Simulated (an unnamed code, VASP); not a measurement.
**SiO2: VASP beside the unnamed code**

Aim: how closely do two programs agree when they are given the same cell, functional and k mesh? The structure shown is the start of the unnamed-code relaxation below; VASP solves that cell, so the two are compared at the walk's first step.

Program: the unnamed code. Level of theory: plane waves, with VASP 6.6.1 beside it; LDA. Results are calculated unless marked as measured.

### Step 1. The structure

Symmetry: P4_2/mnm, No. 136, tetragonal system. Conventional cell: a = 4.321 Å, b = 4.321 Å, c = 2.624 Å, α = 90.00°, β = 90.00°, γ = 90.00°. Nearest to O lie 3 Si at 1.76 to 1.89 Å. Si has 6 O at 1.76 to 1.89 Å nearest. Farther neighbours and most contacts between anions are not listed.

### Step 2. The unnamed code: relaxation, LDA

The unnamed code runs on its PAW soft_1 files.

The two programs are compared at the cell with which this relaxation starts, whose forces are those of its first step.

input.yaml reads:

```yaml
crystal:
  lattice:
    - [4.3211092703, 0.0, 0.0]
    - [0.0, 4.3211092703, 0.0]
    - [0.0, 0.0, 2.6238062886]
  atoms:
    - { symbol: O, position: [0.6909546981, 0.6909546981, 0.0] }
    - { symbol: O, position: [0.1909546981, 0.8090453019, 0.5] }
    - { symbol: O, position: [0.3090453019, 0.3090453019, 0.0] }
    - { symbol: O, position: [0.8090453019, 0.1909546981, 0.5] }
    - { symbol: Si, position: [0.5, 0.5, 0.5] }
    - { symbol: Si, position: [0.0, 0.0, 0.0] }
kpoints:
  mp_grid: { grid: [8, 8, 8] }
hamiltonian:
  xc: lda
  pseudopotentials: { kind: paw, paw: { folder: soft_1 }, xc_functional: pbe }
scf:
  occupations: { method: fixed }
output:
  forces: true
  stress: true
  eigenvalues: true
relax:
  adjacent_minimum: "off"
  f_tol: 0.001
  max_steps: 60
  cell: { stress_tol: 0.01, fix: [a, b, gamma] }
```

The run is started by

```
$ dft run input.yaml --threads 8 --pin off --max-ram 16384MiB --backend cpu --events-out ev --progress --plain --runs-dir out
```

Numbers of over 12 decimals in the logs are rounded to 6 here.

The log of the run:

```text
Engine: dft, aarch64-unknown-linux-gnu
Pseudopotentials: kind: paw
Pseudopotential: O, paw, valence charge 6, recommended cutoff 420 eV (normal), soft_1/O.paw
Pseudopotential: Si, paw, valence charge 4, recommended cutoff 420 eV (normal), soft_1/Si.paw
Functional definition: SPW92
  exchange = slater_x
  correlation = pw_c
Crystal: 6 atoms, lattice volume = 48.992 Å³
Basis set: ecut = 420 eV, 969 PW (Γ)
Bands: 22, of which v1, the nominal top of the filled ones, is band 16 counted from 1 (15 counted from 0)
Symmetry: 16 space group operations
Space group: P42/mnm (ITA 136), of the structure as read, at distance tolerance 3.7e-5 Å
k-points: 75 of 512
Non-local potential: O, projectors of the file, l = 0: 2, l = 1: 2, l = 2: 1
Non-local potential: Si, projectors of the file, l = 0: 2, l = 1: 2, l = 2: 1
PAW form: soft (Blöchl's): semilocal exchange-correlation on the pseudo side does not see the compensation charge
PAW frozen core: O, regenerated for the run's functional, and the local potential with it (the file was generated under x = pbe(κ = 0.804, μ = 0.219515), c = pbe(β = 0.066725))
PAW frozen core: Si, regenerated for the run's functional, and the local potential with it (the file was generated under x = pbe(κ = 0.804, μ = 0.219515), c = pbe(β = 0.066725))
PAW one-centre angular grid: O, 110 points (default); XC on 64 Gauss nodes
PAW one-centre angular grid: Si, 110 points (default); XC on 64 Gauss nodes
Initial density: superposition of atomic densities (chi_scale 0.1, normalization cell, long waves kept (reshape's long-wave potential 0.00 eV rms))
Initial wavefunctions: pseudopotential atomic-orbital guess
Functional: x = slater, c = lda
SCF iter   1: F=—  HF=-3447.164412 eV  |F-HF|=—  |Δ(HF+E_count)|=         —  Δρ=1.30e-1  dr2=6.74e0  ethr=3.10e-3  ⟨swp⟩=4.3  Hψ=7442  notcnv=0  defer=294
preconditioner: auto → none  [insulator: Δε(μ)=6.150 eV  Ē_g=18.827 eV  n_scr=10 (ndim 8)  ℏωp=30.0 eV  f_vac=0.000  ε∞_Penn≈3.5]
SCF iter   2: F=—  HF=-3445.423645 eV  |F-HF|=—  |Δ(HF+E_count)|=    1.74e0  Δρ=6.35e-2  dr2=7.79e-1  ethr=3.10e-3  ⟨swp⟩=3.0  Hψ=3930  notcnv=0  defer=265
SCF iter   3: F=—  HF=-3445.222111 eV  |F-HF|=—  |Δ(HF+E_count)|=   2.02e-1  Δρ=2.15e-2  dr2=8.34e-2  ethr=2.43e-3  ⟨swp⟩=2.3  Hψ=3002  notcnv=0  defer=296
SCF iter   4: F=—  HF=-3445.222861 eV  |F-HF|=—  |Δ(HF+E_count)|=   7.50e-4  Δρ=1.81e-3  dr2=5.65e-4  ethr=2.61e-4  ⟨swp⟩=2.0  Hψ=1819  notcnv=0  defer=300
SCF iter   5: F=—  HF=-3445.223064 eV  |F-HF|=—  |Δ(HF+E_count)|=   2.03e-4  Δρ=2.25e-4  dr2=9.18e-6  ethr=1.76e-6  ⟨swp⟩=2.0  Hψ=2594  notcnv=0  defer=300
SCF iter   6: F=—  HF=-3445.223069 eV  |F-HF|=—  |Δ(HF+E_count)|=   5.19e-6  Δρ=4.62e-5  dr2=5.35e-7  ethr=2.87e-8  ⟨swp⟩=2.0  Hψ=2738  notcnv=0  defer=147
SCF iter   7: F=-3445.223069 eV  HF=-3445.223069 eV  |F-HF|=1.15e-8  |Δ(HF+E_count)|=   1.52e-7  Δρ=7.71e-6  dr2=1.69e-8  ethr=3.13e-10  ⟨swp⟩=11.7  Hψ=9401  notcnv=0
SCF 1 converged in 7 iterations: F = -3445.223069 eV  dr2 = 1.69e-8
  greatest PAW one-centre occupation: 0.852 electrons in one spin orbital (limit 2), on the O atom at site 2 (counted from 0), in its partial waves of l = 0
relax step   1: F+E_penalty+E_count = -3445.22306911 eV  Δ(F+E_penalty+E_count) = +0.000e0 eV  max|allowed force component| = 1.820e-1 eV/Å  Δτ_max = 0.0000 Å  P = -13.979 GPa  Ω = 48.992 Å³  fix = [a, b, gamma]  reactions: a -19.388, b -19.388 GPa  (7 SCF iters, dr2 threshold 1.00e-7 eV, accepted)
[...]
relax step   4: F+E_penalty+E_count = -3445.23057592 eV  Δ(F+E_penalty+E_count) = +2.451e-5 eV  max|allowed force component| = 5.751e-4 eV/Å  Δτ_max = 0.0002 Å  P = -11.452 GPa  Ω = 48.796 Å³  energy of the carried Pulay correction = +9.876e-4 eV  fix = [a, b, gamma]  reactions: a -17.179, b -17.179 GPa  (4 SCF iters, dr2 threshold 2.26e-8 eV, accepted)
[...]
relax step   5: F+E_penalty+E_count = -3445.22971859 eV  Δ(F+E_penalty+E_count) = +8.573e-4 eV  max|allowed force component| = 6.635e-4 eV/Å  Δτ_max = 0.0000 Å  P = -11.484 GPa  Ω = 48.796 Å³  fix = [a, b, gamma]  reactions: a -17.169, b -17.169 GPa  stress off target by 1.15e-1 GPa on what of the cell is left free  SCF on the basis re-selected at this cell (its energy is not comparable with the rows above)  (5 SCF iters)
[...]
relax step   6: F+E_penalty+E_count = -3445.22975821 eV  Δ(F+E_penalty+E_count) = -3.961e-5 eV  max|allowed force component| = 2.878e-4 eV/Å  Δτ_max = 0.0000 Å  P = -11.425 GPa  Ω = 48.788 Å³  energy of the carried Pulay correction = +3.701e-5 eV  fix = [a, b, gamma]  reactions: a -17.143, b -17.143 GPa  (3 SCF iters, dr2 threshold 3.30e-8 eV, accepted)
[...]
relax step   7: F+E_penalty+E_count = -3445.22972302 eV  Δ(F+E_penalty+E_count) = +3.518e-5 eV  max|allowed force component| = 2.600e-4 eV/Å  Δτ_max = 0.0000 Å  P = -11.425 GPa  Ω = 48.788 Å³  fix = [a, b, gamma]  reactions: a -17.143, b -17.143 GPa  stress off target by 8.93e-3 GPa on what of the cell is left free  SCF on the basis re-selected at this cell (its energy is not comparable with the rows above)  (5 SCF iters)
basis re-selected at this cell: Δ(F+E_penalty+E_count) = +3.518e-5 eV, ΔP = +0.000 GPa vs the last step (what re-selecting the basis moved, of the pressure what is left beyond the Pulay correction that the steps carried, after the strain that the cell walked since its last selection, with what the two solves' SCF thresholds leave and, on support functions, any second-order correction that the steps lacked; it is no m [...]
SCF converged after 5 iterations
Free energy (F): -3445.229723 eV
Harris-Foulkes:  -3445.229723 eV  (|F-HF|=4.55e-13)
Internal energy: -3445.229723 eV  (E = F + TS)
E sigma→0 (E₀):  -3445.229723 eV
Fermi energy:    9.307883 eV
--- Per-component energies (eV) ---
  E_band       = 35.483985
  E_kinetic    = 778.353806
  E_local      = -1254.219900  (includes V_loc(G=0)·N_el)
  E_nonlocal   = 259.440793
  E_hartree    = 451.911941
  E_xc         = -398.577764
  E_vxc        = -465.281935  (∫ρ·V_xc dr)
  E_paw        = -1580.630318  (= ΣΔE_a)
  E_vpaw       = -186.635952  (= ΣTr[D̂ρ^β])
  E_aug_tail   = 0.003291  (compensation charges beyond the density's cutoff)
  E_ewald      = -1702.067920
  E_core_change = 0.556347  (= ΣΔE_core)
  E_smearing   = -0.000000  (= −TS)
  E_closure    = -0.000000  (closes the sum)
  Σ components = -3445.229723   (vs F -3445.229723, Δ=0.00e0)
--- Forces (eV/Å), atoms counted from 1 ---
  atom   1  O     -0.00025996    -0.00025996     0.00000000
  atom   2  O     -0.00025996     0.00025996     0.00000000
  atom   3  O      0.00025996     0.00025996     0.00000000
  atom   4  O      0.00025996    -0.00025996     0.00000000
  atom   5  Si    -0.00000000     0.00000000     0.00000000
  atom   6  Si    -0.00000000    -0.00000000     0.00000000
  max |Σ_I F_I| component: 3.31e-18 eV/Å
--- Stress (GPa, compression-positive) ---
      -17.142567       0.000000       0.000000
        0.000000     -17.142567       0.000000
        0.000000       0.000000       0.008927
  P = ⅓ Tr σ = -11.4254 GPa (-114.254 kbar)
--- Band table (eV; the first three rows and the last of 75) ---
  k-point 0: bands = [... 12 lower, 6.9283, 8.4734, 8.4734, 9.3079, 14.5145, 16.3872, 18.1246, 18.1246, ... 2 higher]
  k-point 1: bands = [... 12 lower, 6.1373, 8.3473, 8.3473, 9.1809, 15.2225, 17.4669, 18.9204, 18.9204, ... 2 higher]
  k-point 2: bands = [... 12 lower, 4.9534, 7.9250, 7.9250, 8.7313, 16.3210, 19.0990, 19.3041, 20.2529, ... 2 higher]
  k-point 74: bands = [... 12 lower, 7.4315, 7.4315, 7.9298, 7.9298, 16.0815, 16.0815, 19.3439, 19.3439, ... 2 higher]
--- Relaxed structure (5 steps of the walk, 5 accepted, 2 SCFs on fresh bases) ---
  F+E_penalty+E_count = -3445.22972302 eV   max|allowed force component| = 2.600e-4 eV/Å   (the final SCF, on the basis selected at the relaxed cell)
  cell:  # Å, volume = 48.7880 Å³
    - [4.3211092703, 0.0, 0.0]
    - [0.0, 4.3211092703, 0.0]
    - [0.0, 0.0, 2.612897]
  atoms:
    - { symbol: O, position: [0.689522, 0.689522, 0.0] }
    - { symbol: O, position: [0.189522, 0.810478, 0.5] }
    - { symbol: O, position: [0.310478, 0.310478, 0.0] }
    - { symbol: O, position: [0.810478, 0.189522, 0.5] }
    - { symbol: Si, position: [0.5, 0.5, 0.5] }
    - { symbol: Si, position: [0, 0, 0.0] }
```

Elapsed: 4.4 s, on 8 threads of Arm Neoverse V2, shared host; peak memory 0.37 GiB.

### Step 3. VASP: single point, LDA, start cell, pair 1

The same cell, functional (in two slightly different forms) and mesh now go to VASP, with its own data sets.

Lines of VASP's logs that name or quote its potential files are left out.

INCAR reads:

```
SYSTEM = SiO2
PREC = Accurate
ENCUT = 520
EDIFF = 1E-06
NELM = 120
ISMEAR = 0
SIGMA = 0.01
LREAL = .FALSE.
ALGO = Normal
GGA = CA
NBANDS = 22
LORBIT = 11
LWAVE = .FALSE.
LCHARG = .FALSE.
ISIF = 2
LASPH = .TRUE.
GGA_COMPAT = .FALSE.
EFERMI = MIDGAP
KPAR = 2
```

POSCAR reads:

```
SiO2
1.0
    4.3211090000      0.0000000000      0.0000000000
    0.0000000000      4.3211090000      0.0000000000
    0.0000000000      0.0000000000      2.6238060000
O Si
4 2
Direct
    0.6909547989      0.6909547989      0.0000000000
    0.1909546832      0.8090453168      0.5000000000
    0.3090454325      0.3090454325      0.0000000000
    0.8090453168      0.1909546832      0.5000000000
    0.5000001157      0.5000001157      0.5000000000
    0.0000000000      0.0000000000      0.0000000000
```

KPOINTS reads:

```
Automatic mesh
0
Gamma
8 8 8
0 0 0
```

Potentials, in the order of the species: O and Si (LDA family, release 64).

The run is started by

```
$ mpirun -np 2 vasp_std
```

The log of the run:

```text
[banner, memory and clock lines left out]
running    2 mpi-ranks, on    1 nodes
 distrk:  each k-point on    1 cores,    2 groups
 distr:  one band on    1 cores,    1 groups

 POSCAR found type information on POSCAR O Si
 POSCAR found :  2 types and       6 ions
 LDA part: xc-table for (Slater(with rela. corr.)+CA(PZ))
 , standard interpolation
 POSCAR, INCAR and KPOINTS ok, starting setup
 FFT: planning ... GRIDC
 FFT: planning ... GRID_SOFT
 FFT: planning ... GRID
 WAVECAR not read
 entering main loop
       N       E                     dE             d eps       ncg     rms          rms(c)
DAV:   1     0.139435961915E+03    0.13944E+03   -0.17870E+04  3348   0.139E+03
DAV:   2    -0.497133049878E+02   -0.18915E+03   -0.18094E+03  4330   0.297E+02
DAV:   3    -0.564893443804E+02   -0.67760E+01   -0.67522E+01  4200   0.571E+01
DAV:   4    -0.565401657184E+02   -0.50821E-01   -0.50797E-01  4038   0.575E+00
DAV:   5    -0.565406828047E+02   -0.51709E-03   -0.51704E-03  4092   0.554E-01    0.172E+01
DAV:   6    -0.518465858398E+02    0.46941E+01   -0.16852E+01  3888   0.276E+01    0.814E+00
DAV:   7    -0.517901339831E+02    0.56452E-01   -0.50754E-01  3888   0.477E+00    0.293E+00
DAV:   8    -0.517580138272E+02    0.32120E-01   -0.19814E-02  3948   0.135E+00    0.106E+00
DAV:   9    -0.517524780463E+02    0.55358E-02   -0.51823E-03  3990   0.693E-01    0.224E-01
DAV:  10    -0.517524946500E+02   -0.16604E-04   -0.50509E-04  3972   0.183E-01    0.587E-02
DAV:  11    -0.517524753876E+02    0.19262E-04   -0.57245E-05  4038   0.584E-02    0.265E-02
DAV:  12    -0.517524737100E+02    0.16776E-05   -0.16535E-05  3906   0.286E-02    0.872E-03
DAV:  13    -0.517524735958E+02    0.11419E-06   -0.13984E-06  2328   0.947E-03
   1 F= -.51752474E+02 E0= -.51752474E+02  d E =0.000000E+00
```

Parts of OUTCAR (step 3):

```text
ion  position               nearest neighbor table
   1  0.691  0.691  0.000-   5 1.76   5 1.76   6 1.89
   2  0.191  0.809  0.500-   6 1.76   6 1.76   5 1.89
   3  0.309  0.309  0.000-   5 1.76   5 1.76   6 1.89
   4  0.809  0.191  0.500-   6 1.76   6 1.76   5 1.89
   5  0.500  0.500  0.500-   3 1.76   3 1.76   1 1.76   1 1.76   2 1.89   4 1.89
   6  0.000  0.000  0.000-   2 1.76   4 1.76   2 1.76   4 1.76   1 1.89   3 1.89

  LATTYP: Found a simple tetragonal cell.
 ALAT       =     4.3211090000
 C/A-ratio  =     0.6072066222

 Subroutine GETGRP returns: Found 16 space group operations
 (whereof  8 operations were pure point group operations)

The static configuration has the point symmetry D_2h.
 The point group associated with its full space group is D_4h.

 Found     75 irreducible k-points:

   k-points           NKPTS =     75   k-points in BZ     NKDIM =     75   number of bands    NBANDS=     22

   dimension x,y,z NGX =    32 NGY =   32 NGZ =   20
   dimension x,y,z NGXF=    64 NGYF=   64 NGZF=   40

   ENCUT  =  520.0 eV  38.22 Ry    6.18 a.u.   8.03  8.03  4.88*2*pi/ulx,y,z

   NELECT =      32.0000    total number of electrons

 k-points in reciprocal lattice and weights: Automatic mesh
   0.00000000  0.00000000  0.00000000       0.002
   0.12500000  0.00000000  0.00000000       0.008
   0.25000000  0.00000000  0.00000000       0.008
   0.37500000  0.00000000  0.00000000       0.008
   0.50000000  0.00000000  0.00000000       0.004
   0.12500000  0.12500000  0.00000000       0.008
   0.25000000  0.12500000  0.00000000       0.016
   0.37500000  0.12500000  0.00000000       0.016
   0.50000000  0.12500000  0.00000000       0.008
[...]
0.50000000  0.37500000  0.50000000       0.008
   0.50000000  0.50000000  0.50000000       0.002

 average (electrostatic) potential at core
       1 -68.4741       2 -68.4741       3 -68.4741       4 -68.4741       5 -83.6283
       6 -83.6283

 E-fermi :   9.7659

 k-point     1 :       0.0000    0.0000    0.0000
  band No.  band energies     occupation
    ...
     12       4.4832      2.00000
     13       4.8894      2.00000
     14       6.3904      2.00000
     15       6.3904      2.00000
     16       7.2469      2.00000
     17      12.2850      0.00000
     18      14.2237      0.00000
     19      15.8939      0.00000
     20      15.8939      0.00000
     21      17.9858      0.00000
    ...

 k-point     2 :       0.1250    0.0000    0.0000
  band No.  band energies     occupation
    ...
     12       4.5111      2.00000
     13       4.9349      2.00000
     14       6.0452      2.00000
     15       6.3583      2.00000
     16       7.1313      2.00000
     17      12.5443      0.00000
     18      14.3345      0.00000
     19      15.8548      0.00000
     20      15.9125      0.00000
     21      18.2967      0.00000
    ...

 k-point     3 :       0.2500    0.0000    0.0000
  band No.  band energies     occupation
    ...
     12       4.5893      2.00000
     13       4.9642      2.00000
     14       5.2113      2.00000
     15       6.2706      2.00000
     16       6.7963      2.00000
     17      13.1705      0.00000
     18      14.6255      0.00000
     19      15.9529      0.00000
     20      15.9536      0.00000
     21      18.4184      0.00000
    ...

  Total       -5.7490507     -5.7490507     -0.4222320     -0.0000000      0.0000000      0.0000000
  in kB     -188.0115629   -188.0115629    -13.8082806     -0.0000000      0.0000000      0.0000000
  external PRESSURE =    -129.9438021 kB  Pullay stress =       0.0000000 kB

  energy-cutoff  :      520.00
  volume of cell :       48.99
      direct lattice vectors                 reciprocal lattice vectors
     4.321109000  0.000000000  0.000000000     0.231422072  0.000000000  0.000000000
     0.000000000  4.321109000  0.000000000     0.000000000  0.231422072  0.000000000
     0.000000000  0.000000000  2.623806000     0.000000000  0.000000000  0.381125739

 POSITION                                       TOTAL-FORCE (eV/Angst)
 -----------------------------------------------------------------------------------
      2.98569      2.98569      0.00000        -0.139684     -0.139684      0.000000
      0.82514      3.49597      1.31190        -0.139684      0.139684      0.000000
      1.33542      1.33542      0.00000         0.139684      0.139684      0.000000
      3.49597      0.82514      1.31190         0.139684     -0.139684      0.000000
      2.16055      2.16055      1.31190         0.000000      0.000000      0.000000
      0.00000      0.00000      0.00000         0.000000      0.000000      0.000000
 -----------------------------------------------------------------------------------
    total drift:                               -0.001034     -0.001034     -0.000000

  FREE ENERGIE OF THE ION-ELECTRON SYSTEM (eV)
  ---------------------------------------------------
  free  energy   TOTEN  =       -51.7524735958 eV

  energy  without entropy=      -51.7524735958  energy(sigma->0) =      -51.75247360

 total charge
# of ion       s       p       d       tot
------------------------------------------
    1        1.537   3.640   0.000   5.178
    2        1.537   3.640   0.000   5.178
    3        1.537   3.640   0.000   5.178
    4        1.537   3.640   0.000   5.178
    5        0.593   0.862   0.000   1.455
    6        0.593   0.862   0.000   1.455
--------------------------------------------------
tot          7.334  16.286   0.000  23.620

[... 3 further parts left out ...]
```

The run ends at a pressure of -12.99 GPa, with forces up to 0.20 eV/Å.

### Step 4. Differences

Known differences besides the potentials themselves: the two LDA forms differ slightly; fixed occupations in the unnamed code, narrow Gaussian smearing in VASP; the cutoff is 420 eV in the unnamed code and 520 eV in VASP; VASP's log shows a relativistic correction to its local exchange, the unnamed code's none. Total energies have different zeros and are not compared.

Forces (eV/Å; atoms numbered as in POSCAR):

| atom | unnamed code x, y, z | VASP x, y, z |
| --- | --- | --- |
| O1 | -0.182, -0.182, 0.000 | -0.140, -0.140, 0.000 |
| O2 | -0.182, 0.182, 0.000 | -0.140, 0.140, 0.000 |
| O3 | 0.182, 0.182, 0.000 | 0.140, 0.140, 0.000 |
| O4 | 0.182, -0.182, 0.000 | 0.140, -0.140, 0.000 |
| Si5 | 0.000, 0.000, 0.000 | 0.000, 0.000, 0.000 |
| Si6 | 0.000, 0.000, 0.000 | 0.000, 0.000, 0.000 |

The forces differ by 28 meV/Å r.m.s., which is 30.3 % of the r.m.s. force of 0.093 eV/Å (both taken over all components).

### Step 5. The unnamed code: relaxation, LDA

The two programs are compared at the cell with which this relaxation starts, whose forces are those of its first step. The cell compared in this pair holds 45.03 Å³, against 48.99 Å³ for the pair before.

The structure compared here is the start of the unnamed-code relaxation; VASP solves that cell, so the two are compared at the walk's first step.

input.yaml, the sections that differ from step 2:

```yaml
crystal:
  lattice:
    - [4.1133636323, 0.0, 0.0]
    - [0.0, 4.1133636323, 0.0]
    - [0.0, 0.0, 2.6613485654]
  atoms:
    - { symbol: O, position: [0.6944294069, 0.6944294069, 0.0] }
    - { symbol: O, position: [0.1944294069, 0.8055705931, 0.5] }
    - { symbol: O, position: [0.3055705931, 0.3055705931, 0.0] }
    - { symbol: O, position: [0.8055705931, 0.1944294069, 0.5] }
    - { symbol: Si, position: [0.5, 0.5, 0.5] }
    - { symbol: Si, position: [0.0, 0.0, 0.0] }
# kpoints, hamiltonian, scf, output, relax: as in step 2
```

The run is started by

```
$ dft run input.yaml --threads 8 --pin off --max-ram 16384MiB --backend cpu --events-out ev --progress --plain --runs-dir out
```

The log of the run:

```text
[...]
Crystal: 6 atoms, lattice volume = 45.029 Å³
Basis set: ecut = 420 eV, 881 PW (Γ)
Bands: 22, of which v1, the nominal top of the filled ones, is band 16 counted from 1 (15 counted from 0)
Symmetry: 16 space group operations
[...]
k-points: 75 of 512
[...]
cell:  # Å, volume = 45.2731 Å³
    - [4.1133636323, 0.0, 0.0]
    - [0.0, 4.1133636323, 0.0]
    - [0.0, 0.0, 2.675756]
  atoms:
    - { symbol: O, position: [0.695267, 0.695267, 0.0] }
    - { symbol: O, position: [0.195267, 0.804733, 0.5] }
    - { symbol: O, position: [0.304733, 0.304733, 0.0] }
    - { symbol: O, position: [0.804733, 0.195267, 0.5] }
    - { symbol: Si, position: [0.5, 0.5, 0.5] }
    - { symbol: Si, position: [-1.0351881313117395e-19, 0, 0.0] }
[key lines of the parts left out:]
SCF converged after 4 iterations
Free energy (F): -3445.433770 eV
Fermi energy:    10.741972 eV
P = ⅓ Tr σ = 4.0639 GPa (40.639 kbar)
```

Run time: 5.1 s. Hardware: 8 threads of Arm Neoverse V2, shared host; peak memory 0.37 GiB.

[end of part 1 of 2]

[Lines on the potential files, build, host, timing and source positions are cut from VASP's logs without a mark.]

[Logs are printed without paths, hosts, clocks, repeated set-up lines and the standing remarks that a program may print on its own settings, such as how far it seeks lower states.]

[Hosts, paths, dates, database ids (printed as entryN), source tags and the programs' standing remarks are cut or masked in the printed files.]

[VASP runs that did not converge can be left out without a line of their own.]
